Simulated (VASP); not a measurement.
# TiRe (P4/mmm) in VASP: a series of runs, part 2 of 2

VASP 6.6.1.

### 5 Single point, r2SCAN (strain +0.0300 x Voigt [1, 1, 0, 0, 0, 0])

File POSCAR:

```
TiRe
1.0
    3.2115400000      0.0000000000      0.0000000000
    0.0000000000      3.2115400000      0.0000000000
    0.0000000000      0.0000000000      3.1180000000
Ti Re
1 1
Direct
    0.5000000000      0.5000000000      0.5000000000
    0.0000000000      0.0000000000      0.0000000000
```

File INCAR.step1:

```
SYSTEM = TiRe
ALGO     = Normal         ! electronic algorithm
EDIFF    = 1E-4           ! SCF threshold, eV
ENCUT    = 520            ! plane-wave cutoff, eV
GGA      = PE             ! functional
ISMEAR   = 0              ! smearing method
LASPH    = .True.         ! aspherical terms in the spheres
LCHARG   = .False.        ! write CHGCAR
LREAL    = .False.        ! projectors in reciprocal space
LWAVE    = .True.         ! write WAVECAR
NBANDS   = 16             ! bands
NELM     = 80             ! most SCF steps
PREC     = Accurate       ! precision mode
SIGMA    = 0.15           ! smearing width, eV
```

File INCAR.step2:

```
SYSTEM = TiRe
ALGO     = Normal         ! electronic algorithm
EDIFF    = 1E-7           ! SCF threshold, eV
ENCUT    = 520            ! plane-wave cutoff, eV
ISIF     = 2              ! what is computed and relaxed
ISMEAR   = 0              ! smearing method
ISTART   = 1            
LASPH    = .True.         ! aspherical terms in the spheres
LCHARG   = .False.        ! write CHGCAR
LMIXTAU  = .True.       
LREAL    = .False.        ! projectors in reciprocal space
LWAVE    = .False.        ! write WAVECAR
METAGGA  = R2SCAN         ! meta-GGA
NBANDS   = 16             ! bands
NELM     = 80             ! most SCF steps
PREC     = Accurate       ! precision mode
SIGMA    = 0.15           ! smearing width, eV
```

File KPOINTS:

```
k-points
0
Gamma
  16 16 16
  0 0 0
```

Potentials or basis: VASP PAW PBE potentials, release 64 (Ti_sv, Re).

Run with:

```sh
> cat potpaw_PBE.64/Ti_sv/POTCAR potpaw_PBE.64/Re/POTCAR > POTCAR
> cp INCAR.step1 INCAR
> mpirun -np 1 vasp_std > vasp.out
> cp INCAR.step2 INCAR
> mpirun -np 1 vasp_std > vasp.out
```

OUTCAR:

```text
SYSTEM = TiRe
   EDIFF = 1E-7
   ENCUT = 520
   ISIF = 2
   ISMEAR = 0
   ISTART = 1
   LASPH = .True.
   LREAL = .False.
   METAGGA = R2SCAN
   NELM = 80
   PREC = Accurate

 ion  position               nearest neighbor table
   1  0.500  0.500  0.500-   2 2.75   2 2.75   2 2.75   2 2.75   2 2.75   2 2.75   2 2.75   2 2.75

   2  0.000  0.000  0.000-   1 2.75   1 2.75   1 2.75   1 2.75   1 2.75   1 2.75   1 2.75   1 2.75

  LATTYP: Found a simple tetragonal cell.
 ALAT       =     3.2115400000
 C/A-ratio  =     0.9708737864

  Lattice vectors:

 A1 = (   3.2115400000,   0.0000000000,   0.0000000000)
 A2 = (   0.0000000000,   3.2115400000,   0.0000000000)
 A3 = (   0.0000000000,   0.0000000000,   3.1180000000)

Analysis of symmetry for initial positions (statically):
=====================================================================
 Subroutine PRICEL returns:
 Original cell was already a primitive cell.

 Routine SETGRP: Setting up the symmetry group for a
 simple tetragonal supercell.

 Subroutine GETGRP returns: Found 16 space group operations
 (whereof 16 operations were pure point group operations)
[... 164 lines left out ...]

 E-fermi :   7.3394     XC(G=0): -13.6409

 val. band max:        7.3336426609   @ k =   0.5000   0.1875   0.3125
 cond. band min:       7.3438141398   @ k =   0.1875   0.0000   0.0625
 fundamental gap:      0.0101714789
 Fermi energy:         7.3394056846

 k-point     1 :       0.0000    0.0000    0.0000
  band No.  band energies     occupation
      1     -51.2121      2.00000
      2     -26.3439      2.00000
      3     -26.3439      2.00000
      4     -26.3187      2.00000
      5      -0.4281      2.00000
      6       3.4640      2.00000
[... 433 lines left out ...]
      3     -26.3607      2.00000
      4     -26.3121      2.00000
      5       2.7774      2.00000
      6       4.4423      2.00000
[... 8 lines left out ...]
     15      10.8031      0.00000
     16      11.6441      0.00000

 [... further k-points ...]

------------------------ aborting loop because EDIFF is reached ----------------------------------------

  FORCE on cell =-STRESS in cart. coord.  units (eV):
  Direction    XX          YY          ZZ          XY          YZ          ZX
  --------------------------------------------------------------------------------------
  -------------------------------------------------------------------------------------
  Total       -3.2487228     -3.2487228     -2.3814524      0.0000000      0.0000000     -0.0000000
  in kB     -161.8528906   -161.8528906   -118.6450730      0.0000000      0.0000000     -0.0000000
  external PRESSURE =    -147.4502848 kB  Pullay stress =       0.0000000 kB

 VOLUME and BASIS-vectors are now :
 -----------------------------------------------------------------------------
  energy-cutoff  :      520.00
  volume of cell :       32.16
      direct lattice vectors                 reciprocal lattice vectors
     3.211540000  0.000000000  0.000000000     0.311377096  0.000000000  0.000000000
     0.000000000  3.211540000  0.000000000     0.000000000  0.311377096  0.000000000
     0.000000000  0.000000000  3.118000000     0.000000000  0.000000000  0.320718409

 POSITION                                       TOTAL-FORCE (eV/Angst)
 -----------------------------------------------------------------------------------
      1.60577      1.60577      1.55900         0.000000      0.000000      0.000000
      0.00000      0.00000      0.00000         0.000000      0.000000      0.000000
 -----------------------------------------------------------------------------------
    total drift:                                0.000000      0.000000     -0.000000

  FREE ENERGIE OF THE ION-ELECTRON SYSTEM (eV)
  ---------------------------------------------------
  free  energy   TOTEN  =       -66.1909057448 eV

  energy  without entropy=      -66.1717328782  energy(sigma->0) =      -66.18131931
```

OUTCAR.step1:

```text
SYSTEM = TiRe
   EDIFF = 1E-4
   ENCUT = 520
   GGA = PE
   ISMEAR = 0
   LASPH = .True.
   LREAL = .False.
[... 679 lines left out ...]
      1.60577      1.60577      1.55900         0.000000      0.000000      0.000000
      0.00000      0.00000      0.00000         0.000000      0.000000      0.000000
 -----------------------------------------------------------------------------------
    total drift:                                0.000000      0.000000     -0.000000

  FREE ENERGIE OF THE ION-ELECTRON SYSTEM (eV)
  ---------------------------------------------------
  free  energy   TOTEN  =       -20.9685459324 eV

  energy  without entropy=      -20.9489668902  energy(sigma->0) =      -20.95875641
```

OSZICAR.step1:

```text
N       E                     dE             d eps       ncg     rms          rms(c)
DAV:   1     0.125317596734E+03    0.12532E+03   -0.99481E+03 19440   0.146E+03
DAV:   2    -0.129067554937E+02   -0.13822E+03   -0.13394E+03 20880   0.516E+02
DAV:   3    -0.219364593807E+02   -0.90297E+01   -0.89319E+01 20480   0.875E+01
DAV:   4    -0.228430061981E+02   -0.90655E+00   -0.90225E+00 18048   0.178E+01
DAV:   5    -0.229316439891E+02   -0.88638E-01   -0.88620E-01 20464   0.604E+00    0.239E+01
DAV:   6    -0.216774928524E+02    0.12542E+01   -0.92410E+00 21120   0.313E+01    0.126E+01
DAV:   7    -0.213397078627E+02    0.33778E+00   -0.63519E+00 24408   0.353E+01    0.443E+00
DAV:   8    -0.209701657023E+02    0.36954E+00   -0.13354E+00 22976   0.119E+01    0.121E+00
DAV:   9    -0.209708344600E+02   -0.66876E-03   -0.74210E-02 22176   0.379E+00    0.993E-01
DAV:  10    -0.209684780036E+02    0.23565E-02   -0.13390E-02 20696   0.146E+00    0.125E-01
DAV:  11    -0.209687729209E+02   -0.29492E-03   -0.14254E-03 20552   0.409E-01    0.107E-01
DAV:  12    -0.209685446477E+02    0.22827E-03   -0.66680E-04 14816   0.248E-01    0.339E-02
DAV:  13    -0.209685459324E+02   -0.12847E-05   -0.28557E-05  6904   0.169E-01
   1 F= -.20968546E+02 E0= -.20958756E+02  d E =-.195790E-01
```

It took 6.5 min on 1 thread of Intel Xeon Platinum 8259CL at 2.50GHz (Skylake/Cascade Lake), shared host; peak memory 0.34 GiB.

What came out:

```yaml
Free_energy: -66.1909 eV
Pressure: -14.7 GPa
Band_gap_on_the_k_mesh: zero (an odd number of electrons rules out a gap without spin polarisation)
```

Caveat: the cell differs from its parent crystal (strain +0.0300 x Voigt [1, 1, 0, 0, 0, 0]); the cell stands under tension; the PAW data sets were made with another functional, which shifts forces and pressure a little; spin-orbit coupling is left out, which moves the levels of the heavy elements.

### 6 Overview

```csv
cell,gap on the mesh (eV),pressure (GPa)
"a = 3.024, b = 3.024, c = 3.118 Å, 2 atoms",none,13.5
"a = 3.056, b = 3.056, c = 3.118 Å, 2 atoms",none,7.6
"a = 3.149, b = 3.149, c = 3.118 Å, 2 atoms",none,-7.1
"a = 3.212, b = 3.212, c = 3.118 Å, 2 atoms",none,-14.7
```

Alike in all rows: task single point; level r2SCAN; potentials or basis VASP PAW PBE potentials, release 64 (Ti_sv, Re); no spin polarisation; k mesh 16 × 16 × 16; cutoff (eV) 520; smearing gaussian 0.15 eV.

Caveats: the PAW data sets were made with another functional, which shifts forces and pressure a little; spin-orbit coupling is left out, which moves the levels of the heavy elements; the cell stands under tension (at least some runs); the stress differs along the axes, from 9 to 16 GPa (at least some runs); the cell stands under pressure (at least some runs).

Total energies depend on the potentials used, so only differences within one code and one set of settings carry meaning.
